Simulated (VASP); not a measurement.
# CaMg (P4/mmm) in VASP: single point with LDA

Aim: the single point of CaMg with LDA.

Everything below comes from runs of VASP 6.6.1. Logs are shortened: lines on timing, memory, paths and dates and some standing lists are left out, and cuts for length are marked.

### Step 1. The cell of the first run

Symmetry: P4/mmm, No. 123, tetragonal system. The conventional cell has a = 3.983 Å, b = 3.983 Å, c = 3.930 Å, α = 90.00°, β = 90.00°, γ = 90.00°. Within 4.5 Å of Ca (site symmetry 4/mmm) lie 8 Mg at 3.43 Å and 6 Ca at 3.93 to 3.98 Å. Within 4.5 Å of Mg (site symmetry 4/mmm) lie 8 Ca at 3.43 Å and 6 Mg at 3.93 to 3.98 Å.

### Step 2. Single point, LDA

POSCAR

```
CaMg
1.0
    3.9831321028      0.0000000000      0.0000000000
    0.0000000000      3.9831321028      0.0000000000
    0.0000000000      0.0000000000      3.9298425909
Ca Mg
1 1
Direct
    0.0000000000      0.0000000000      0.5000000000
    0.5000000000      0.5000000000      0.0000000000
```

INCAR.step1

```
PREC = Accurate ; ENCUT = 520
EDIFF = 1E-7 ; ISMEAR = 0
SIGMA = 0.1 ; LREAL = False
LASPH = True ; NELM = 100
ALGO = Normal ; ISIF = 2
LWAVE = False ; LCHARG = True
NBANDS = 13
```

KPOINTS.step1

```
regular mesh
0
Gamma
  10 10 12
```

INCAR.step2

```
PREC = Accurate ; ENCUT = 520
EDIFF = 1E-7 ; ISMEAR = -5
SIGMA = 0.1 ; LREAL = False
LASPH = True ; NELM = 100
ALGO = Normal ; ISIF = 2
LWAVE = False ; LCHARG = False
LORBIT = 11 ; NEDOS = 1001
ICHARG = 11
```

KPOINTS.step2

```
regular mesh
0
Gamma
  15 15 18
```

Potentials or basis: VASP PAW LDA potentials, release 64 (Ca_sv, Mg).

Command:

```bash
$ cat potpaw_LDA.64/Ca_sv/POTCAR potpaw_LDA.64/Mg/POTCAR > POTCAR
$ cp INCAR.step1 INCAR
$ cp KPOINTS.step1 KPOINTS
$ mpirun -np 1 vasp_std > vasp.out
$ cp INCAR.step2 INCAR
$ cp KPOINTS.step2 KPOINTS
$ mpirun -np 1 vasp_std > vasp.out
```

OUTCAR:

```text
PREC = Accurate
   ENCUT = 520
   EDIFF = 1E-7
   ISMEAR = -5
   LREAL = False
   LASPH = True
   NELM = 100
   ISIF = 2
   LORBIT = 11
   ICHARG = 11

 ion  position               nearest neighbor table
   1  0.000  0.000  0.500-
   2  0.500  0.500  0.000-

  LATTYP: Found a simple tetragonal cell.
 ALAT       =     3.9831321028
 C/A-ratio  =     0.9866212040

  Lattice vectors:

 A1 = (   3.9831321028,   0.0000000000,   0.0000000000)
 A2 = (   0.0000000000,   3.9831321028,   0.0000000000)
 A3 = (   0.0000000000,   0.0000000000,   3.9298425909)

Analysis of symmetry for initial positions (statically):
=====================================================================
 Subroutine PRICEL returns:
 Original cell was already a primitive cell.

 Routine SETGRP: Setting up the symmetry group for a
 simple tetragonal supercell.

 Subroutine GETGRP returns: Found 16 space group operations
 (whereof 16 operations were pure point group operations)
 out of a pool of 16 trial point group operations.

The static configuration has the point symmetry D_4h.

Analysis of symmetry for dynamics (positions and initial velocities):
=====================================================================
 Subroutine PRICEL returns:
 Original cell was already a primitive cell.

 Routine SETGRP: Setting up the symmetry group for a
 simple tetragonal supercell.

 Subroutine GETGRP returns: Found 16 space group operations
 (whereof 16 operations were pure point group operations)
 out of a pool of 16 trial point group operations.

The dynamic configuration has the point symmetry D_4h.

 Subroutine INISYM returns: Found 16 space group operations
 (whereof 16 operations are pure point group operations),
 and found     1 'primitive' translations

----------------------------------------------------------------------------------------

                                     Primitive cell

  volume of cell :      62.3483

  direct lattice vectors                    reciprocal lattice vectors
     3.983132103  0.000000000  0.000000000     0.251058708  0.000000000  0.000000000
     0.000000000  3.983132103  0.000000000     0.000000000  0.251058708  0.000000000
     0.000000000  0.000000000  3.929842591     0.000000000  0.000000000  0.254463118

  length of vectors
     3.983132103  3.983132103  3.929842591     0.251058708  0.251058708  0.254463118

  position of ions in fractional coordinates (direct lattice)
     0.000000000  0.000000000  0.500000000
     0.500000000  0.500000000  0.000000000

  ion indices of the primitive-cell ions
   primitive index   ion index
                 1           1
                 2           2

----------------------------------------------------------------------------------------

 KPOINTS: regular mesh

Automatic generation of k-mesh.
 Grid dimensions read from file:
 generate k-points for:   15   15   18

 Generating k-lattice:

  Cartesian coordinates                     Fractional coordinates (reciprocal lattice)
     0.016737247  0.000000000  0.000000000     0.066666667  0.000000000  0.000000000
     0.000000000  0.016737247  0.000000000     0.000000000  0.066666667  0.000000000
     0.000000000  0.000000000  0.014136840     0.000000000  0.000000000  0.055555556

  Length of vectors
     0.016737247  0.016737247  0.014136840

  Shift w.r.t. Gamma in fractional coordinates (k-lattice)
     0.000000000  0.000000000  0.000000000

 TETIRR: Found   6057 inequivalent tetrahedra from    24300

 Subroutine IBZKPT returns following result:
 ===========================================

 Found    360 irreducible k-points:

 Following reciprocal coordinates:
            Coordinates               Weight
  0.000000  0.000000  0.000000      1.000000
  0.066667  0.000000  0.000000      4.000000
  0.133333  0.000000  0.000000      4.000000
  0.200000  0.000000  0.000000      4.000000
  0.266667  0.000000  0.000000      4.000000
  0.333333  0.000000  0.000000      4.000000
[... 16 lines left out ...]
  0.266667  0.200000  0.000000      8.000000
  0.333333  0.200000  0.000000      8.000000
 [... further k-points ...]
   k-points           NKPTS =    360   k-points in BZ     NKDIM =    360   number of bands    NBANDS=     10
   number of dos      NEDOS =   1001   number of ions     NIONS =      2
   total plane-waves  NPLWV =  27000
   dimension x,y,z NGX =    30 NGY =   30 NGZ =   30
   dimension x,y,z NGXF=    60 NGYF=   60 NGZF=   60
   ions per type =               1   1
   NGX,Y,Z   is equivalent  to a cutoff of  12.52, 12.52, 12.69 a.u.
   NGXF,Y,Z  is equivalent  to a cutoff of  25.04, 25.04, 25.38 a.u.
 SYSTEM =  unknown system
   PREC   = accura    normal or accurate (medium, high low for compatibility)
   ISTART =      0    job   : 0-new  1-cont  2-samecut
   ICHARG =     11    charge: 1-file 2-atom 10-const
   ISPIN  =      1    spin polarized calculation?
   LNONCOLLINEAR =      F non collinear calculations
   LSORBIT =      F    spin-orbit coupling
   LASPH  =      T    aspherical Exc in radial PAW
   ENCUT  =  520.0 eV  38.22 Ry    6.18 a.u.   7.41  7.41  7.31*2*pi/ulx,y,z
   NELM   =    100;   NELMIN=  2; NELMDL=  0     # of ELM steps
   EDIFF  = 0.1E-06   stopping-criterion for ELM
   LREAL  =      F    real-space projection
   EDIFFG = 0.1E-05   stopping-criterion for IOM
   NSW    =      0    number of steps for IOM
   IBRION =     -1    ionic relax: 0-MD 1-quasi-New 2-CG
   NFREE  =      0    steps in history (QN), initial steepest desc. (CG)
   ISIF   =      2    stress and relaxation
   ISYM   =      2    0-nonsym 1-usesym 2-fastsym
   POTIM  = 0.5000    time-step for ionic-motion
   TEBEG  =    0.0;   TEEND  =   0.0 temperature during run
   PSTRESS=    0.0 pullay stress
   NELECT =      12.0000    total number of electrons
   NUPDOWN=      -1.0000    fix difference up-down
   EMIN   =  10.00;   EMAX   =-10.00  energy-range for DOS
   EFERMI =   0.00;   METHOD = LEGACY
   ISMEAR =    -5;   SIGMA  =   0.10  broadening in eV -4-tet -1-fermi 0-gaus
   EFERMI_NEDOS =   21; number of points for ismear=-14 and -15
   IALGO  =     38    algorithm
   IMIX   =      4    mixing-type and parameters
     AMIX     =   0.40;   BMIX     =  1.00
     AMIX_MAG =   1.60;   BMIX_MAG =  1.00
  volume/ion in A,a.u.               =      31.17       210.37
  Fermi-wavevector in a.u.,A,eV,Ry     =   0.945207  1.786183 12.155673  0.893417
  Thomas-Fermi vector in A             =   2.073086
   LORBIT       =     11    0 simple, 1 ext, 2 COOP (PROOUT), +10 PAW based schemes
   GGA     = CA    functional components
   LHFCALC =     F    Hartree Fock is set to
   AEXX    =    0.0000 exact exchange contribution
   IVDW    =     0    specifies the selected vdW correction
   LEPSILON=     F    determine dielectric tensor
   LRPA    =     F    only Hartree local field effects (RPA)
 non-spin polarized calculation
 Fermi weights with tetrahedron method with Bloechl corrections
  energy-cutoff  :      520.00
  volume of cell :       62.35
 maximum number of plane-waves:      1719
 NGX is ok and might be reduce to    30

 number of electron      11.9999996 magnetization

 Free energy of the ion-electron system (eV)
  ---------------------------------------------------
  ext. energy  EPLUGINS =         0.00000000
  ---------------------------------------------------
  free energy    TOTEN  =        -4.24511409 eV

  energy without entropy =       -4.24511409  energy(sigma->0) =       -4.24511409

 E-fermi :   1.9997     XC(G=0):  -8.3863

 val. band max:        2.0783574561   @ k =   0.2667   0.0667   0.2778
 cond. band min:       1.9319685038   @ k =   0.3333   0.3333   0.0000
 fundamental gap:     -0.1463889523
 Fermi energy:         1.9997451075

 k-point     1 :       0.0000    0.0000    0.0000
  band No.  band energies     occupation
      1     -39.0629      2.00000
      2     -20.3378      2.00000
      3     -20.3378      2.00000
      4     -20.3345      2.00000
      5      -3.1231      2.00000
      6       2.9601      0.00000
      7       2.9853      0.00000
      8       5.6713      0.00000
      9       5.7154      0.00000
     10       5.7570      0.00000

 k-point     2 :       0.0667    0.0000    0.0000
  band No.  band energies     occupation
      1     -39.0627      2.00000
      2     -20.3408      2.00000
      3     -20.3376      2.00000
      4     -20.3342      2.00000
      5      -3.0771      2.00000
      6       2.8934      0.00000
      7       3.0038      0.00000
      8       5.4050      0.00000
      9       5.5187      0.00000
     10       5.7259      0.00000

 k-point     3 :       0.1333    0.0000    0.0000
  band No.  band energies     occupation
      1     -39.0623      2.00000
      2     -20.3494      2.00000
      3     -20.3368      2.00000
      4     -20.3335      2.00000
      5      -2.9397      2.00000
      6       2.6498      0.00000
      7       3.0731      0.00000
      8       5.0824      0.00000
      9       5.2001      0.00000
     10       5.5877      0.00000

 k-point     4 :       0.2000    0.0000    0.0000
  band No.  band energies     occupation
      1     -39.0615      2.00000
      2     -20.3620      2.00000
      3     -20.3357      2.00000
      4     -20.3325      2.00000
      5      -2.7135      2.00000
      6       2.2075      0.22711
      7       3.1828      0.00000
      8       4.7951      0.00000
      9       4.9173      0.00000
     10       5.5418      0.00000

 k-point     5 :       0.2667    0.0000    0.0000
  band No.  band energies     occupation
      1     -39.0607      2.00000
      2     -20.3764      2.00000
      3     -20.3345      2.00000
      4     -20.3312      2.00000
      5      -2.4027      2.00000
      6       1.6159      2.03895
      7       3.3205      0.00000
      8       4.5548      0.00000
      9       4.6782      0.00000
     10       5.6799      0.00000

 k-point     6 :       0.3333    0.0000    0.0000
  band No.  band energies     occupation
      1     -39.0599      2.00000
      2     -20.3902      2.00000
      3     -20.3333      2.00000
      4     -20.3301      2.00000
      5      -2.0132      2.00000
      6       0.9580      2.00000
      7       3.4668      0.00000
      8       4.3685      0.00000
      9       4.4922      0.00000
     10       5.8599      0.00000
[... 183 lines left out ...]
 k-point    21 :       0.4667    0.1333    0.0000
  band No.  band energies     occupation
      1     -39.0583      2.00000
      2     -20.4052      2.00000
      3     -20.3430      2.00000
      4     -20.3277      2.00000
      5      -0.9477      2.00000
      6      -0.1127      2.00000
      7       3.6129      0.00000
      8       3.7959      0.00000
      9       4.3734      0.00000
     10       5.6316      0.00000

 k-point    22 :       0.2000    0.2000    0.0000
  band No.  band energies     occupation
      1     -39.0602      2.00000
      2     -20.3603      2.00000
      3     -20.3588      2.00000
      4     -20.3304      2.00000
      5      -2.3195      2.00000
      6       2.3970     -0.20995
      7       2.5461      0.00000
      8       4.1916      0.00000
      9       4.8679      0.00000
     10       5.3778      0.00000

 k-point    23 :       0.2667    0.2000    0.0000
  band No.  band energies     occupation
      1     -39.0593      2.00000
      2     -20.3738      2.00000
      3     -20.3581      2.00000
      4     -20.3292      2.00000
      5      -2.0217      2.00000
      6       1.8921      1.66718
      7       2.6442      0.00000
      8       4.1061      0.00000
      9       4.7546      0.00000
     10       5.3347      0.00000

 k-point    24 :       0.3333    0.2000    0.0000
  band No.  band energies     occupation
      1     -39.0585      2.00000
      2     -20.3873      2.00000
      3     -20.3567      2.00000
      4     -20.3280      2.00000
      5      -1.6508      2.00000
      6       1.2580      2.02815
      7       2.8464      0.00000
      8       3.9982      0.00000
      9       4.6206      0.00000
     10       5.3544      0.00000

 [... further k-points ...]

------------------------ aborting loop because EDIFF is reached ----------------------------------------

  FORCE on cell =-STRESS in cart. coord.  units (eV):
  Direction    XX          YY          ZZ          XY          YZ          ZX
  --------------------------------------------------------------------------------------
  -------------------------------------------------------------------------------------
  Total       -0.8653871     -0.8653871     -0.8151597      0.0000000      0.0000000      0.0000000
  in kB      -22.2380369    -22.2380369    -20.9473323      0.0000000      0.0000000      0.0000000
  external PRESSURE =     -21.8078020 kB  Pullay stress =       0.0000000 kB

 VOLUME and BASIS-vectors are now :
 -----------------------------------------------------------------------------
  energy-cutoff  :      520.00
  volume of cell :       62.35
      direct lattice vectors                 reciprocal lattice vectors
     3.983132103  0.000000000  0.000000000     0.251058708  0.000000000  0.000000000
     0.000000000  3.983132103  0.000000000     0.000000000  0.251058708  0.000000000
     0.000000000  0.000000000  3.929842591     0.000000000  0.000000000  0.254463118

 POSITION                                       TOTAL-FORCE (eV/Angst)
 -----------------------------------------------------------------------------------
      0.00000      0.00000      1.96492         0.000000      0.000000      0.000000
      1.99157      1.99157      0.00000         0.000000      0.000000      0.000000
 -----------------------------------------------------------------------------------
    total drift:                                0.000000      0.000000      0.000000

  FREE ENERGIE OF THE ION-ELECTRON SYSTEM (eV)
  ---------------------------------------------------
  free  energy   TOTEN  =        -4.2451140880 eV

  energy  without entropy=       -4.2451140880  energy(sigma->0) =       -4.24511409

 total charge

# of ion       s       p       d       tot
------------------------------------------
    1        2.069   5.829   0.220   8.118
    2        0.244   0.111   0.004   0.360
--------------------------------------------------
tot          2.313   5.940   0.224   8.477
```

Wall time 3 min (1 thread of Intel Xeon Platinum 8124M at 3.00GHz (Skylake/Cascade Lake), shared host); peak memory 0.4 GiB.

Results:

```yaml
Valence_electrons_inside_the_program's_atomic_spheres: Ca 8.12; Mg 0.36
```
